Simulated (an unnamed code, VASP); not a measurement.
**CdO (Monteponite) in two plane-wave programs**

One calculation is typed for both programs; each brings its own data sets and cutoff. How far apart do they land? The cell comes out of the VASP series on this material, whose earlier steps may have relaxed, scaled or displaced it; both programs get it as it stands.

Calculated with the unnamed code; plane waves, with VASP 6.6.1 beside it; single point at PBEsol.

## Step 1: Set-up

The structure is cubic, space group Fm-3m (No. 225). Conventional cell: a = 4.707 Å, b = 4.707 Å, c = 4.707 Å, α = 90.00°, β = 90.00°, γ = 90.00°. Nearest to Cd lie 6 O at 2.35 Å. Nearest to O lie 6 Cd at 2.35 Å. Farther neighbours and most contacts between anions are not listed.

## Step 2: unnamed code: single point, PBEsol

The unnamed code runs on its default PAW (the set named soft_2) files.

With cell and atoms fixed, the geometry can't cause a difference; cores, projectors, grids and the points listed under the comparison can.

Input file input.yaml:

```yaml
crystal:
  lattice:
    - [0.0, 2.3535824976, 2.3535824976]
    - [2.3535824976, 0.0, 2.3535824976]
    - [2.3535824976, 2.3535824976, 0.0]
  atoms:
    - { symbol: Cd, position: [0.0, 0.0, 0.0] }
    - { symbol: O, position: [0.5, 0.5, 0.5] }
hamiltonian:
  xc: pbesol
  pseudopotentials: { kind: paw }
kpoints:
  mp_grid: { grid: [8, 8, 8] }
scf:
  occupations: { method: gaussian, width: 0.05 }
  n_extra_bands: 4
output:
  forces: true
  stress: true
  eigenvalues: true
```

Launch:

```console
$ dft run input.yaml --threads 2 --pin off --max-ram 4608MiB --backend cpu --events-out ev --progress --plain --runs-dir out
```

Numbers of over 12 decimals in the logs are rounded to 6 here.

Output:

```text
scf.n_extra_bands = 4 over 13 filled bands (N_el = 26.0): the run solves 17 bands
Engine: dft, aarch64-unknown-linux-gnu
Pseudopotentials: kind: paw
Pseudopotential: Cd, paw, valence charge 20, recommended cutoff 420 eV (normal), Cd.paw
Pseudopotential: O, paw, valence charge 6, recommended cutoff 420 eV (normal), O.paw
Functional definition: PBEsol
  exchange = pbesol_x
  correlation = pbesol_c
Crystal: 2 atoms, lattice volume = 26.075 Å³
Basis set: ecut = 420 eV, 531 PW (Γ), exchange–correlation on 48×48×48 points (8 copies of the dense FFT grid, shifted against one another)
Bands: 17, of which v1, the nominal top of the filled ones, is band 13 counted from 1 (12 counted from 0)
Symmetry: 48 space group operations
Space group: Fm-3m (ITA 225), of the structure as read, at distance tolerance 3.0e-5 Å
k-points: 29 of 512
Non-local potential: Cd, projectors of the file, l = 0: 3, l = 1: 2, l = 2: 2, l = 3: 1
Non-local potential: O, projectors of the file, l = 0: 2, l = 1: 2, l = 2: 1
PAW form: soft (Blöchl's): semilocal exchange-correlation on the pseudo side does not see the compensation charge
PAW frozen core: Cd, regenerated for the run's functional, and the local potential with it (the file was generated under x = pbe(κ = 0.804, μ = 0.219515), c = pbe(β = 0.066725))
PAW frozen core: O, regenerated for the run's functional, and the local potential with it (the file was generated under x = pbe(κ = 0.804, μ = 0.219515), c = pbe(β = 0.066725))
PAW one-centre angular grid: Cd, 590 points (default); XC on 64 Gauss nodes
PAW one-centre angular grid: O, 110 points (default); XC on 64 Gauss nodes
Initial density: superposition of atomic densities (neutral atoms: chi_scale 0, normalization atom), corrected by the library's trained network
Initial wavefunctions: pseudopotential atomic-orbital guess
Functional: x = pbesol(κ = 0.804, μ = 0.123457), c = pbesol(β = 0.046)
SCF iter   1: F=—  HF=-8744.499233 eV  |F-HF|=—  |Δ(HF+E_count)|=         —  Δρ=1.63e-2  dr2=5.91e-2  ethr=1.77e-3  ⟨swp⟩=5.1  Hψ=2189  notcnv=0
preconditioner: auto → none  [insulator: Δε(μ)=0.773 eV  Ē_g=15.204 eV  σ=0.050 eV  W_gap=0.88  n_scr=14 (ndim 8)  ℏωp=30.9 eV  f_vac=0.002  D(μ)=0.19/eV (n_scr^D=0)  ε∞_Penn≈5.1]
SCF iter   2: F=—  HF=-8744.485759 eV  |F-HF|=—  |Δ(HF+E_count)|=   1.35e-2  Δρ=5.25e-3  dr2=7.46e-3  ethr=2.27e-4  ⟨swp⟩=2.0  Hψ=838  notcnv=0
SCF iter   3: F=—  HF=-8744.484112 eV  |F-HF|=—  |Δ(HF+E_count)|=   1.65e-3  Δρ=9.85e-4  dr2=1.53e-4  ethr=2.87e-5  ⟨swp⟩=2.0  Hψ=674  notcnv=0
SCF iter   4: F=—  HF=-8744.484068 eV  |F-HF|=—  |Δ(HF+E_count)|=   4.41e-5  Δρ=3.00e-4  dr2=1.09e-5  ethr=5.88e-7  ⟨swp⟩=2.6  Hψ=871  notcnv=0
SCF iter   5: F=—  HF=-8744.484048 eV  |F-HF|=—  |Δ(HF+E_count)|=   2.00e-5  Δρ=2.12e-5  dr2=8.20e-8  ethr=4.19e-8  ⟨swp⟩=1.8  Hψ=645  notcnv=0
SCF iter   6: F=-8744.484048 eV  HF=-8744.484048 eV  |F-HF|=4.20e-10  |Δ(HF+E_count)|=   2.62e-9  Δρ=2.18e-6  dr2=3.22e-10  ethr=3.15e-10  ⟨swp⟩=2.0  Hψ=1738  notcnv=0
SCF 1 converged in 6 iterations: F = -8744.484048 eV  dr2 = 3.22e-10
  greatest PAW one-centre occupation: 1.000 electrons in one spin orbital (limit 2), on the Cd atom at site 0 (counted from 0), in its partial waves of l = 0
SCF converged after 6 iterations
Free energy (F): -8744.484048 eV
Harris-Foulkes:  -8744.484048 eV  (|F-HF|=4.20e-10)
Internal energy: -8744.483805 eV  (E = F + TS)
E sigma→0 (E₀):  -8744.483926 eV
Entropy (-TS):   -0.000244 eV (-0.122 meV/atom)
Fermi energy:    12.475489 eV
--- Per-component energies (eV) ---
  E_band       = -357.092919
  E_kinetic    = 678.538742
  E_local      = -3044.034049  (includes V_loc(G=0)·N_el)
  E_nonlocal   = 87.197780
  E_hartree    = 1406.497796
  E_xc         = -247.698548
  E_vxc        = -313.757076  (∫ρ·V_xc dr)
  E_paw        = -4167.772998  (= ΣΔE_a)
  E_vpaw       = -578.036371  (= ΣTr[D̂ρ^β])
  E_aug_tail   = 0.002375  (compensation charges beyond the density's cutoff)
  E_ewald      = -3457.592152
  E_core_change = 0.377248  (= ΣΔE_core)
  E_smearing   = -0.000244  (= −TS)
  E_closure    = 0.000000  (closes the sum)
  Σ components = -8744.484048   (vs F -8744.484048, Δ=0.00e0)
--- Forces (eV/Å), atoms counted from 1 ---
  atom   1  Cd    -0.00000000     0.00000000     0.00000000
  atom   2  O      0.00000000    -0.00000000    -0.00000000
  max |Σ_I F_I| component: 1.69e-29 eV/Å
--- Stress (GPa, compression-positive) ---
       -1.517731       0.000000      -0.000000
       -0.000000      -1.517731      -0.000000
       -0.000000      -0.000000      -1.517731
  P = ⅓ Tr σ = -1.5177 GPa (-15.177 kbar)
--- Band table (eV; the first three rows and the last of 29) ---
  k-point 0: bands = [... 9 lower, 6.0868, 11.0599, 11.0599, 11.0599, 11.9095, 26.7318, 29.2856, 29.2856]
  k-point 1: bands = [... 9 lower, 5.9986, 9.9016, 11.2764, 11.2764, 13.2991, 25.2028, 28.0657, 28.0657]
  k-point 2: bands = [... 9 lower, 6.0934, 8.9520, 11.7700, 11.7700, 14.9668, 22.4610, 26.1377, 26.1377]
  k-point 28: bands = [... 9 lower, 6.6842, 9.4197, 9.4197, 10.5412, 18.3352, 21.1991, 21.1991, 23.0231]
```

Run time: 0.49 s. Hardware: 2 threads of Arm Neoverse V2, shared host; peak memory 0.25 GiB; 0.82 s of CPU time.

The run ends at a pressure of -1.52 GPa.

## Step 3: VASP: single point, PBEsol

The same cell, functional, mesh and smearing now go to VASP, with its own data sets and cutoff.

Lines of VASP's logs that name or quote its potential files are left out.

Input file INCAR:

```
SYSTEM = CdO
PREC = Accurate
ENCUT = 520
EDIFF = 1E-06
NELM = 100
ISMEAR = 0
SIGMA = 0.05
LREAL = .FALSE.
ALGO = Normal
GGA = PS
NBANDS = 15
LORBIT = 11
LWAVE = .FALSE.
LCHARG = .TRUE.
ISIF = 2
LELF = .TRUE.
LVHAR = .TRUE.
```

Input file POSCAR:

```
CdO
1.0
    0.0000000000      2.3535824976      2.3535824976
    2.3535824976      0.0000000000      2.3535824976
    2.3535824976      2.3535824976      0.0000000000
Cd O
1 1
Direct
    0.0000000000      0.0000000000      0.0000000000
    0.5000000000      0.5000000000      0.5000000000
```

Input file KPOINTS:

```
Automatic mesh
0
Gamma
8 8 8
0 0 0
```

PAW data sets: Cd and O (PBE family, release 64).

Launch:

```console
$ mpirun -np 2 vasp_std
```

Output:

```text
[banner, memory and clock lines left out]
running    2 mpi-ranks, on    1 nodes
 distrk:  each k-point on    2 cores,    1 groups
 distr:  one band on    1 cores,    2 groups

 POSCAR found type information on POSCAR CdO
 POSCAR found :  2 types and       2 ions
|                                                                             |
|               ----> ADVICE to this user running VASP <----                  |
|                                                                             |
|     You enforced a specific xc type in the INCAR file but a different       |
|     [... a line on the potential file left out ...]
|     I HOPE YOU KNOW WHAT YOU ARE DOING!                                     |
|                                                                             |

 LDA part: xc-table for (Slater+PW92), standard interpolation
|                                                                             |
|           W    W    AA    RRRRR   N    N  II  N    N   GGGG   !!!           |
|           W    W   A  A   R    R  NN   N  II  NN   N  G    G  !!!           |
|           W    W  A    A  R    R  N N  N  II  N N  N  G       !!!           |
|           W WW W  AAAAAA  RRRRR   N  N N  II  N  N N  G  GGG   !            |
|           WW  WW  A    A  R   R   N   NN  II  N   NN  G    G                |
|           W    W  A    A  R    R  N    N  II  N    N   GGGG   !!!           |
|                                                                             |
|     The number of bands has been changed from the values supplied in        |
|     The orbitals not found in the WAVECAR file will be initialized with     |
|     random numbers, which is usually adequate. For correlated               |
|     calculations, however, you should redo the groundstate calculation.     |
|     I found NBANDS = 15. Now, NBANDS = 16.                                  |
|                                                                             |

 POSCAR, INCAR and KPOINTS ok, starting setup
 FFT: planning ... GRIDC
 FFT: planning ... GRID_SOFT
 FFT: planning ... GRID
 WAVECAR not read
 entering main loop
       N       E                     dE             d eps       ncg     rms          rms(c)
DAV:   1     0.111181526834E+03    0.11118E+03   -0.10420E+04  1016   0.116E+03
DAV:   2    -0.689782334082E+01   -0.11808E+03   -0.10878E+03  1080   0.286E+02
DAV:   3    -0.100676779517E+02   -0.31699E+01   -0.31658E+01  1104   0.510E+01
DAV:   4    -0.100751162751E+02   -0.74383E-02   -0.74382E-02  1208   0.238E+00
DAV:   5    -0.100751379227E+02   -0.21648E-04   -0.21648E-04  1144   0.114E-01    0.988E+00
DAV:   6    -0.858082780876E+01    0.14943E+01   -0.42017E+00  1256   0.355E+01    0.896E+00
DAV:   7    -0.852971742662E+01    0.51110E-01   -0.56950E-01   968   0.718E+00    0.468E+00
DAV:   8    -0.850854399699E+01    0.21173E-01   -0.10627E-01   952   0.277E+00    0.631E-01
DAV:   9    -0.850497086196E+01    0.35731E-02   -0.69568E-03  1096   0.825E-01    0.135E-01
DAV:  10    -0.850493055768E+01    0.40304E-04   -0.10913E-03   976   0.306E-01    0.521E-02
DAV:  11    -0.850495299536E+01   -0.22438E-04   -0.35190E-05  1136   0.615E-02    0.117E-02
DAV:  12    -0.850495146191E+01    0.15335E-05   -0.41017E-06   984   0.295E-02    0.344E-03
DAV:  13    -0.850495135340E+01    0.10851E-06   -0.25316E-07   544   0.531E-03
   1 F= -.85049514E+01 E0= -.85048286E+01  d E =-.245489E-03
```

From OUTCAR (step 3):

```text
ion  position               nearest neighbor table
   1  0.000  0.000  0.000-   2 2.35   2 2.35   2 2.35   2 2.35   2 2.35   2 2.35
   2  0.500  0.500  0.500-   1 2.35   1 2.35   1 2.35   1 2.35   1 2.35   1 2.35

  LATTYP: Found a face centered cubic cell.
 ALAT       =     4.7071649952

 Subroutine GETGRP returns: Found 48 space group operations
 (whereof 48 operations were pure point group operations)

The static configuration has the point symmetry O_h .

 Found     29 irreducible k-points:

   k-points           NKPTS =     29   k-points in BZ     NKDIM =     29   number of bands    NBANDS=     16

   dimension x,y,z NGX =    28 NGY =   28 NGZ =   28
   dimension x,y,z NGXF=    56 NGYF=   56 NGZF=   56

   ENCUT  =  520.0 eV  38.22 Ry    6.18 a.u.   6.19  6.19  6.19*2*pi/ulx,y,z

   NELECT =      18.0000    total number of electrons

 k-points in reciprocal lattice and weights: Automatic mesh
   0.00000000  0.00000000  0.00000000       0.002
   0.12500000  0.00000000  0.00000000       0.016
   0.25000000  0.00000000  0.00000000       0.016
   0.37500000  0.00000000  0.00000000       0.016
   0.50000000  0.00000000  0.00000000       0.008
   0.12500000  0.12500000  0.00000000       0.012
   0.25000000  0.12500000  0.00000000       0.047
   0.37500000  0.12500000  0.00000000       0.047
   0.50000000  0.12500000  0.00000000       0.047
[...]
-0.37500000  0.50000000  0.12500000       0.023
  -0.25000000  0.50000000  0.25000000       0.012

 average (electrostatic) potential at core
       1 -37.6267       2 -72.0661

 E-fermi :   1.8761

 k-point     1 :       0.0000    0.0000    0.0000
  band No.  band energies     occupation
    ...
      6      -4.5142      2.00000
      7       0.4914      2.00000
      8       0.4914      2.00000
      9       0.4914      2.00000
     10       1.2924      2.00000
     11      16.5943      0.00000
     12      18.6814      0.00000
     13      18.6814      0.00000
     14      18.6814      0.00000
     15      19.8237      0.00000
    ...

 k-point     2 :       0.1250    0.0000    0.0000
  band No.  band energies     occupation
    ...
      5      -4.6023      2.00000
      6      -4.6023      2.00000
      7      -0.6866      2.00000
      8       0.7032      2.00000
      9       0.7032      2.00000
     10       2.6949      0.00000
     11      14.7534      0.00000
     12      17.4821      0.00000
     13      17.4821      0.00000
     14      18.0670      0.00000
    ...

 k-point     3 :       0.2500    0.0000    0.0000
  band No.  band energies     occupation
    ...
      5      -4.5083      2.00000
      6      -4.5083      2.00000
      7      -1.6451      2.00000
      8       1.1858      2.00000
      9       1.1858      2.00000
     10       4.3568      0.00000
     11      11.9123      0.00000
     12      15.5779      0.00000
     13      15.5779      0.00000
     14      18.3154      0.00000
    ...

  Total       -0.0029937     -0.0029937     -0.0029937     -0.0000000     -0.0000000     -0.0000000
  in kB       -0.1839517     -0.1839517     -0.1839517     -0.0000000     -0.0000000     -0.0000000
  external PRESSURE =      -0.1839517 kB  Pullay stress =       0.0000000 kB

  energy-cutoff  :      520.00
  volume of cell :       26.07
      direct lattice vectors                 reciprocal lattice vectors
     0.000000000  2.353582498  2.353582498    -0.212442096  0.212442096  0.212442096
     2.353582498  0.000000000  2.353582498     0.212442096 -0.212442096  0.212442096
     2.353582498  2.353582498  0.000000000     0.212442096  0.212442096 -0.212442096

 POSITION                                       TOTAL-FORCE (eV/Angst)
 -----------------------------------------------------------------------------------
      0.00000      0.00000      0.00000         0.000000      0.000000      0.000000
      2.35358      2.35358      2.35358        -0.000000     -0.000000     -0.000000
 -----------------------------------------------------------------------------------
    total drift:                                0.000000      0.000000      0.000000

  FREE ENERGIE OF THE ION-ELECTRON SYSTEM (eV)
  ---------------------------------------------------
  free  energy   TOTEN  =        -8.5049513534 eV

  energy  without entropy=       -8.5047058647  energy(sigma->0) =       -8.50482861

 total charge
# of ion       s       p       d       tot
------------------------------------------
    1        0.339   0.260   9.645  10.244
    2        1.570   3.333   0.000   4.903
--------------------------------------------------
tot          1.909   3.593   9.645  15.147

[... 3 further parts left out ...]
```

The run ends at a pressure of -0.02 GPa.

## Step 4: Differences

Known differences besides the PAW data sets themselves: the data sets hold 26 valence electrons in the unnamed code (default PAW (the set named soft_2) files) and 18 in VASP; the cutoff is 420 eV in the unnamed code and 520 eV in VASP; the unnamed code makes its cores anew for this functional, VASP keeps those of its PBE data sets; VASP leaves aspherical gradient terms in its spheres out (LASPH is not set), the unnamed code keeps them. Total energies have different zeros and are not compared.

Both answers:

```csv
quantity,unnamed code,VASP,difference
pressure (GPa),-1.52,-0.02,-1.50
```

The unnamed code's pressure holds a Pulay correction of 0.52 GPa; VASP's holds none.

## Step 5: What moves the difference

The difference is large enough to ask for its cause, so further runs change the set-up of one program at a time, as the table lists.

```csv
run,difference in pressure (GPa)
as above,-1.5
"cores kept as stored, as VASP does, whose cores stay as stored",-1.5
The unnamed code's all-electron LAPW method,-1.5
The unnamed code's larger PAW set (cutoff 900 eV),-1.5
norm-conserving potentials (cutoff 1388 eV),-1.4
```

Wall times of the further runs, in the table's order: the unnamed code 0.57 s, the unnamed code 3.6 s, the unnamed code 1.4 s and the unnamed code 1.5 s, on 2 threads of Arm Neoverse V2, shared host.

## Step 6: Summary of results

```json
{
  "difference in pressure (single point, PBEsol)": "-1.5 GPa"
}
```

In words: The difference in pressure is -1.5 GPa (single point, PBEsol), beyond the 1 GPa picked in this series as the mark of a large difference. For single point, PBEsol: no further run halves the difference in pressure; only the unnamed code's side was varied, and the unnamed code's runs with other potentials lie closer to each other than to VASP, which for this quantity points to VASP's side; this was not tested here. The all-electron run, which needs no data set, lies 1.5 GPa from VASP and 0.018 GPa from the unnamed code's PAW result, so it sides with the unnamed code. Differences of this kind measure data sets and numerical settings, not the functional's error against experiment.

[Lines on the potential files, build, host, timing and source positions are cut from VASP's logs without a mark.]

[Logs are printed without paths, hosts, clocks, repeated set-up lines and the standing remarks that a program may print on its own settings, such as how far it seeks lower states.]

[Hosts, paths, dates, database ids (printed as entryN), source tags and the programs' standing remarks are cut or masked in the printed files.]
